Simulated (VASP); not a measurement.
# SmSb (Fm-3m) in VASP: reference runs

How does SmSb come out in PBE? The cell is run as given and disturbed.

Program: VASP 6.6.1. These are calculated values, not measurements. Logs are shortened: lines on timing, memory, paths and dates and some standing lists are left out, and cuts for length are marked.

### Step 1. Starting point

Symmetry: Fm-3m, No. 225, cubic system. The conventional cell has a = 6.268 Å, b = 6.268 Å, c = 6.268 Å, α = 90.00°, β = 90.00°, γ = 90.00°. Sm (site symmetry m-3m) has 6 Sb at 3.13 Å as nearest neighbours. Sb (site symmetry m-3m) has 6 Sm at 3.13 Å as nearest neighbours.

### Step 2. Single point, PBE, collinear spin, ferromagnetic start (atoms moved at random, drawn with an rms of 0.05 Å)

Contents of INCAR:

```
SYSTEM = SmSb
  PREC = Accurate
  ENCUT = 520
  EDIFF = 1E-7
  ISMEAR = -1
  SIGMA = 0.05
  LREAL = .FALSE.
  LASPH = .TRUE.
  NELM = 150
  ALGO = Normal
  ISIF = 2
  LWAVE = .FALSE.
  LCHARG = .FALSE.
  ISPIN = 2
  MAGMOM = 5 0
  LORBIT = 11
  LMAXMIX = 6
  GGA = PE
  NBANDS = 22
```

Contents of KPOINTS:

```
regular mesh
0
G
  7 7 7
  0 0 0
```

Contents of POSCAR:

```
SmSb
1.0
    0.0000000000      3.1340000000      3.1340000000
    3.1340000000      0.0000000000      3.1340000000
    3.1340000000      3.1340000000      0.0000000000
Sm Sb
1 1
Direct
    0.5061490000      0.4995530000      0.4983640000
    0.0055080000      0.0027870000      0.0029630000
```

Potentials or basis: VASP PAW PBE potentials, release 64 (Sm, Sb).

Command:

```
cat potpaw_PBE.64/Sm/POTCAR potpaw_PBE.64/Sb/POTCAR > POTCAR
mpirun -np 1 vasp_std > vasp.out
```

OUTCAR:

```text
SYSTEM = SmSb
   PREC = Accurate
   ENCUT = 520
   EDIFF = 1E-7
   ISMEAR = -1
   LREAL = .FALSE.
   LASPH = .TRUE.
   NELM = 150
   ISIF = 2
   ISPIN = 2
   LORBIT = 11
   GGA = PE

 ion  position               nearest neighbor table
   1  0.506  0.500  0.498-   2 3.11   2 3.12   2 3.13   2 3.14   2 3.15   2 3.16
   2  0.006  0.003  0.003-   1 3.11   1 3.12   1 3.13   1 3.14   1 3.15   1 3.16

  LATTYP: Found a face centered cubic cell.
 ALAT       =     6.2680000000

  Lattice vectors:

 A1 = (   0.0000000000,   3.1340000000,   3.1340000000)
 A2 = (   3.1340000000,   0.0000000000,   3.1340000000)
 A3 = (   3.1340000000,   3.1340000000,   0.0000000000)

Analysis of symmetry for initial positions (statically):
=====================================================================
 Subroutine PRICEL returns:
 Original cell was already a primitive cell.

 Routine SETGRP: Setting up the symmetry group for a
 face centered cubic supercell.

 Subroutine GETGRP returns: Found  1 space group operations
 (whereof  1 operations were pure point group operations)
 out of a pool of 48 trial point group operations.

The static configuration has the point symmetry C_1 .

Analysis of symmetry for dynamics (positions and initial velocities):
=====================================================================
 Subroutine PRICEL returns:
 Original cell was already a primitive cell.

 Routine SETGRP: Setting up the symmetry group for a
 face centered cubic supercell.

 Subroutine GETGRP returns: Found  1 space group operations
 (whereof  1 operations were pure point group operations)
 out of a pool of 48 trial point group operations.

The dynamic configuration has the point symmetry C_1 .

Analysis of structural, dynamic, and magnetic symmetry:
=====================================================================
 Subroutine PRICEL returns:
 Original cell was already a primitive cell.

 Routine SETGRP: Setting up the symmetry group for a
 face centered cubic supercell.

 Subroutine GETGRP returns: Found  1 space group operations
 (whereof  1 operations were pure point group operations)
 out of a pool of 48 trial point group operations.

The overall configuration has the point symmetry C_1 .

 Subroutine INISYM returns: Found  1 space group operations
 (whereof  1 operations are pure point group operations),
 and found     1 'primitive' translations

----------------------------------------------------------------------------------------

                                     Primitive cell

  volume of cell :      61.5640

  direct lattice vectors                    reciprocal lattice vectors
     0.000000000  3.134000000  3.134000000    -0.159540523  0.159540523  0.159540523
     3.134000000  0.000000000  3.134000000     0.159540523 -0.159540523  0.159540523
     3.134000000  3.134000000  0.000000000     0.159540523  0.159540523 -0.159540523

  length of vectors
     4.432145304  4.432145304  4.432145304     0.276332292  0.276332292  0.276332292

  position of ions in fractional coordinates (direct lattice)
     0.506149000  0.499553000  0.498364000
     0.005508000  0.002787000  0.002963000

  ion indices of the primitive-cell ions
   primitive index   ion index
                 1           1
                 2           2

----------------------------------------------------------------------------------------

 KPOINTS: regular mesh

Automatic generation of k-mesh.
 Grid dimensions read from file:
 generate k-points for:    7    7    7

 Generating k-lattice:

  Cartesian coordinates                     Fractional coordinates (reciprocal lattice)
    -0.022791503  0.022791503  0.022791503     0.142857143  0.000000000  0.000000000
     0.022791503 -0.022791503  0.022791503     0.000000000  0.142857143  0.000000000
     0.022791503  0.022791503 -0.022791503     0.000000000  0.000000000  0.142857143

  Length of vectors
     0.039476042  0.039476042  0.039476042

  Shift w.r.t. Gamma in fractional coordinates (k-lattice)
     0.000000000  0.000000000  0.000000000

 Subroutine IBZKPT returns following result:
 ===========================================

 Found    172 irreducible k-points:

 Following reciprocal coordinates:
            Coordinates               Weight
  0.000000  0.000000  0.000000      1.000000
  0.142857  0.000000  0.000000      2.000000
  0.000000  0.142857  0.000000      2.000000
  0.000000  0.000000  0.142857      2.000000
  0.142857  0.142857  0.142857      2.000000
  0.285714  0.000000  0.000000      2.000000
[... 16 lines left out ...]
  0.142857 -0.142857 -0.142857      2.000000
  0.285714  0.285714  0.142857      2.000000
 [... further k-points ...]
   k-points           NKPTS =    172   k-points in BZ     NKDIM =    172   number of bands    NBANDS=     22
   number of dos      NEDOS =    301   number of ions     NIONS =      2
   total plane-waves  NPLWV =  46656
   dimension x,y,z NGX =    36 NGY =   36 NGZ =   36
   dimension x,y,z NGXF=    72 NGYF=   72 NGZF=   72
   ions per type =               1   1
   NGX,Y,Z   is equivalent  to a cutoff of  13.50, 13.50, 13.50 a.u.
   NGXF,Y,Z  is equivalent  to a cutoff of  27.01, 27.01, 27.01 a.u.
 SYSTEM =  SmSb
   PREC   = accura    normal or accurate (medium, high low for compatibility)
   ISTART =      0    job   : 0-new  1-cont  2-samecut
   ICHARG =      2    charge: 1-file 2-atom 10-const
   ISPIN  =      2    spin polarized calculation?
   LNONCOLLINEAR =      F non collinear calculations
   LSORBIT =      F    spin-orbit coupling
   LASPH  =      T    aspherical Exc in radial PAW
   ENCUT  =  520.0 eV  38.22 Ry    6.18 a.u.   8.24  8.24  8.24*2*pi/ulx,y,z
   NELM   =    150;   NELMIN=  2; NELMDL= -5     # of ELM steps
   EDIFF  = 0.1E-06   stopping-criterion for ELM
   LREAL  =      F    real-space projection
   EDIFFG = 0.1E-05   stopping-criterion for IOM
   NSW    =      0    number of steps for IOM
   IBRION =     -1    ionic relax: 0-MD 1-quasi-New 2-CG
   NFREE  =      0    steps in history (QN), initial steepest desc. (CG)
   ISIF   =      2    stress and relaxation
   ISYM   =      2    0-nonsym 1-usesym 2-fastsym
   POTIM  = 0.5000    time-step for ionic-motion
   TEBEG  =    0.0;   TEEND  =   0.0 temperature during run
   PSTRESS=    0.0 pullay stress
   NELECT =      21.0000    total number of electrons
   NUPDOWN=      -1.0000    fix difference up-down
   EMIN   =  10.00;   EMAX   =-10.00  energy-range for DOS
   EFERMI =   0.00;   METHOD = LEGACY
   ISMEAR =    -1;   SIGMA  =   0.05  broadening in eV -4-tet -1-fermi 0-gaus
   EFERMI_NEDOS =   21; number of points for ismear=-14 and -15
   IALGO  =     38    algorithm
   IMIX   =      4    mixing-type and parameters
     AMIX     =   0.40;   BMIX     =  1.00
     AMIX_MAG =   1.60;   BMIX_MAG =  1.00
  volume/ion in A,a.u.               =      30.78       207.73
  Fermi-wavevector in a.u.,A,eV,Ry     =   1.143858  2.161579 17.802027  1.308412
  Thomas-Fermi vector in A             =   2.280552
   LORBIT       =     11    0 simple, 1 ext, 2 COOP (PROOUT), +10 PAW based schemes
   GGA     = PE    functional components
   LHFCALC =     F    Hartree Fock is set to
   AEXX    =    0.0000 exact exchange contribution
   IVDW    =     0    specifies the selected vdW correction
   LEPSILON=     F    determine dielectric tensor
   LRPA    =     F    only Hartree local field effects (RPA)
 spin polarized calculation
  energy-cutoff  :      520.00
  volume of cell :       61.56
 maximum number of plane-waves:      1673
 NGX is ok and might be reduce to    36
   NGX = 17   NGY = 17   NGZ = 17

 number of electron      21.0000000 magnetization       5.3638764

 Free energy of the ion-electron system (eV)
  ---------------------------------------------------
  ext. energy  EPLUGINS =         0.00000000
  ---------------------------------------------------
  free energy    TOTEN  =       -15.35997893 eV

  energy without entropy =      -15.28525269  energy(sigma->0) =      -15.32261581

 E-fermi :   4.2600     XC(G=0):  -9.8068

 val. band max:        4.2570255475   @ k =   0.0000   0.1429   0.1429
 cond. band min:       4.2632413980   @ k =   0.1429  -0.1429  -0.1429
 fundamental gap:      0.0062158505
 Fermi energy:         4.2600186910

 spin component 1

 k-point     1 :       0.0000    0.0000    0.0000
  band No.  band energies     occupation
      1     -35.3556      1.00000
      2     -14.8266      1.00000
      3     -14.8263      1.00000
      4     -14.8262      1.00000
      5      -4.7883      1.00000
      6       3.7616      0.99995
[... 14 lines left out ...]
     21       8.7874      0.00000
     22      11.5678      0.00000
[... 552 lines left out ...]
  band No.  band energies     occupation
      1     -35.3510      1.00000
      2     -14.9226      1.00000
      3     -14.8469      1.00000
      4     -14.8410      1.00000
      5      -4.1128      1.00000
      6       2.4153      1.00000
[... 14 lines left out ...]
     21      12.0219      0.00000
     22      13.4058      0.00000

 [... further k-points ...]

 spin component 2

 k-point     1 :       0.0000    0.0000    0.0000
  band No.  band energies     occupation
      1     -32.8859      1.00000
      2     -13.0506      1.00000
      3     -13.0503      1.00000
      4     -13.0502      1.00000
      5      -4.8016      1.00000
      6       5.1917      0.00000
[... 14 lines left out ...]
     21       9.0041      0.00000
     22      11.8875      0.00000
[... 552 lines left out ...]
  band No.  band energies     occupation
      1     -32.8795      1.00000
      2     -13.1854      1.00000
      3     -13.0771      1.00000
      4     -13.0693      1.00000
      5      -4.1045      1.00000
      6       2.5804      1.00000
[... 14 lines left out ...]
     21      12.3594      0.00000
     22      13.8375      0.00000

 [... further k-points ...]

------------------------ aborting loop because EDIFF is reached ----------------------------------------

  FORCE on cell =-STRESS in cart. coord.  units (eV):
  Direction    XX          YY          ZZ          XY          YZ          ZX
  --------------------------------------------------------------------------------------
  -------------------------------------------------------------------------------------
  Total        1.4558738      1.4442011      1.4422799     -0.0042266     -0.0011314     -0.0028021
  in kB       37.8884928     37.5847178     37.5347183     -0.1099955     -0.0294448     -0.0729235
  external PRESSURE =      37.6693096 kB  Pullay stress =       0.0000000 kB

 VOLUME and BASIS-vectors are now :
 -----------------------------------------------------------------------------
  energy-cutoff  :      520.00
  volume of cell :       61.56
      direct lattice vectors                 reciprocal lattice vectors
     0.000000000  3.134000000  3.134000000    -0.159540523  0.159540523  0.159540523
     3.134000000  0.000000000  3.134000000     0.159540523 -0.159540523  0.159540523
     3.134000000  3.134000000  0.000000000     0.159540523  0.159540523 -0.159540523

 POSITION                                       TOTAL-FORCE (eV/Angst)
 -----------------------------------------------------------------------------------
      3.12747      3.14814      3.15187         0.128768      0.065024      0.042591
      0.01802      0.02655      0.02600        -0.128768     -0.065024     -0.042591
 -----------------------------------------------------------------------------------
    total drift:                                0.000014      0.000035      0.000022

  FREE ENERGIE OF THE ION-ELECTRON SYSTEM (eV)
  ---------------------------------------------------
  free  energy   TOTEN  =       -15.3599789347 eV

  energy  without entropy=      -15.2852526859  energy(sigma->0) =      -15.32261581

 total charge

# of ion       s       p       d       f       tot
--------------------------------------------------
    1        2.033   5.661   0.473   5.385  13.552
    2        1.136   1.411   0.012   0.000   2.558
--------------------------------------------------
tot          3.169   7.071   0.485   5.385  16.110

 magnetization (x)

# of ion       s       p       d       f       tot
--------------------------------------------------
    1       -0.018  -0.098   0.052   5.335   5.270
    2       -0.009  -0.079   0.002   0.000  -0.086
--------------------------------------------------
tot         -0.027  -0.177   0.054   5.335   5.185
```

It took 55 min on 1 thread of AMD EPYC 7R43 (Zen 3), shared host; peak memory 0.51 GiB.

What came out:

| Item | Value |
| --- | --- |
| Free energy | -15.3600 eV |
| Pressure | 3.8 GPa |
| Largest force | 0.150 eV/Å |
| Band gap on the k mesh | none (metal or under the smearing width) |
| Net moment | 5.36 μB per cell |
| Site moments | Sm +5.27; Sb -0.09 μB |
| Valence electrons inside the program's atomic spheres | Sm 13.55; Sb 2.56 |

Forces on the atoms (eV/Å):
```
Sm   0.129  0.065  0.043
Sb  -0.129 -0.065 -0.043
```

Caveat: the magnetic or orbital state may not be the lowest; spin-orbit coupling is left out, which moves the levels of the heavy elements; without U or exact exchange the f levels are misplaced, which can shift volumes. The state reached can hang on the start; a lower one may exist.

### Step 3. Single point, PBE, collinear spin, ferromagnetic start

Contents of INCAR:

```
ALGO     = Normal         # electronic algorithm
EDIFF    = 1E-7           # SCF threshold, eV
ENCUT    = 520            # plane-wave cutoff, eV
GGA      = PE             # functional
ISIF     = 2              # what is computed and relaxed
ISMEAR   = -1             # smearing method
ISPIN    = 2              # spin polarisation
LASPH    = T              # aspherical terms in the spheres
LCHARG   = F              # write CHGCAR
LMAXMIX  = 6              # l up to which the mixer works
LORBIT   = 11             # projections on sites
LREAL    = F              # projectors in reciprocal space
LWAVE    = F              # write WAVECAR
MAGMOM   = 5 0            # initial moments
NBANDS   = 22             # bands
NELM     = 120            # most SCF steps
PREC     = Accurate       # precision mode
SIGMA    = 0.05           # smearing width, eV
```

Contents of KPOINTS:

```
k-points
0
Gamma
  7 7 7
```

Contents of POSCAR:

```
SmSb
1.0
    0.0000000000      3.1340000000      3.1340000000
    3.1340000000      0.0000000000      3.1340000000
    3.1340000000      3.1340000000      0.0000000000
Sm Sb
1 1
Direct
    0.5000000000      0.5000000000      0.5000000000
    0.0000000000      0.0000000000      0.0000000000
```

Potentials or basis: VASP PAW PBE potentials, release 64 (Sm, Sb).

Command:

```
cat potpaw_PBE.64/Sm/POTCAR potpaw_PBE.64/Sb/POTCAR > POTCAR
mpirun -np 1 vasp_std > vasp.out
```

OUTCAR:

```text
EDIFF = 1E-7
   ENCUT = 520
   GGA = PE
   ISIF = 2
   ISMEAR = -1
   ISPIN = 2
   LASPH = T
   LORBIT = 11
   LREAL = F
   NELM = 120
   PREC = Accurate

 ion  position               nearest neighbor table
   1  0.500  0.500  0.500-   2 3.13   2 3.13   2 3.13   2 3.13   2 3.13   2 3.13
   2  0.000  0.000  0.000-   1 3.13   1 3.13   1 3.13   1 3.13   1 3.13   1 3.13

  LATTYP: Found a face centered cubic cell.
 ALAT       =     6.2680000000

  Lattice vectors:

 A1 = (   0.0000000000,   3.1340000000,   3.1340000000)
[... 1209 lines left out ...]
 VOLUME and BASIS-vectors are now :
 -----------------------------------------------------------------------------
  energy-cutoff  :      520.00
  volume of cell :       61.56
      direct lattice vectors                 reciprocal lattice vectors
     0.000000000  3.134000000  3.134000000    -0.159540523  0.159540523  0.159540523
     3.134000000  0.000000000  3.134000000     0.159540523 -0.159540523  0.159540523
     3.134000000  3.134000000  0.000000000     0.159540523  0.159540523 -0.159540523

 POSITION                                       TOTAL-FORCE (eV/Angst)
 -----------------------------------------------------------------------------------
      3.13400      3.13400      3.13400         0.000000      0.000000      0.000000
      0.00000      0.00000      0.00000         0.000000     -0.000000     -0.000000
 -----------------------------------------------------------------------------------
    total drift:                                0.000000      0.000000      0.000000

  FREE ENERGIE OF THE ION-ELECTRON SYSTEM (eV)
  ---------------------------------------------------
  free  energy   TOTEN  =       -15.3621342743 eV

  energy  without entropy=      -15.2875110149  energy(sigma->0) =      -15.32482264

 total charge

# of ion       s       p       d       f       tot
--------------------------------------------------
    1        2.033   5.661   0.473   5.385  13.552
    2        1.136   1.411   0.012   0.000   2.558
--------------------------------------------------
tot          3.169   7.071   0.485   5.385  16.110

 magnetization (x)

# of ion       s       p       d       f       tot
--------------------------------------------------
    1       -0.018  -0.098   0.052   5.335   5.270
    2       -0.009  -0.079   0.002   0.000  -0.085
--------------------------------------------------
tot         -0.027  -0.177   0.054   5.335   5.185
```

Run time: 2.2 min. Hardware: 1 thread of Intel Xeon Platinum 8488C (Sapphire Rapids), shared host; peak memory 0.26 GiB.

Results:

```
Free energy                                           : -15.3621 eV
Pressure                                              : 3.7 GPa
Band gap on the k mesh                                : none (metal or under the smearing width)
Net moment                                            : 5.36 μB per cell
Site moments                                          : Sm +5.27; Sb -0.09 μB
Valence electrons inside the program's atomic spheres : Sm 13.55; Sb 2.56
```

Caveat: the magnetic or orbital state may not be the lowest; spin-orbit coupling is left out, which moves the levels of the heavy elements; without U or exact exchange the f levels are misplaced, which can shift volumes. The state reached can hang on the start; a lower one may exist.
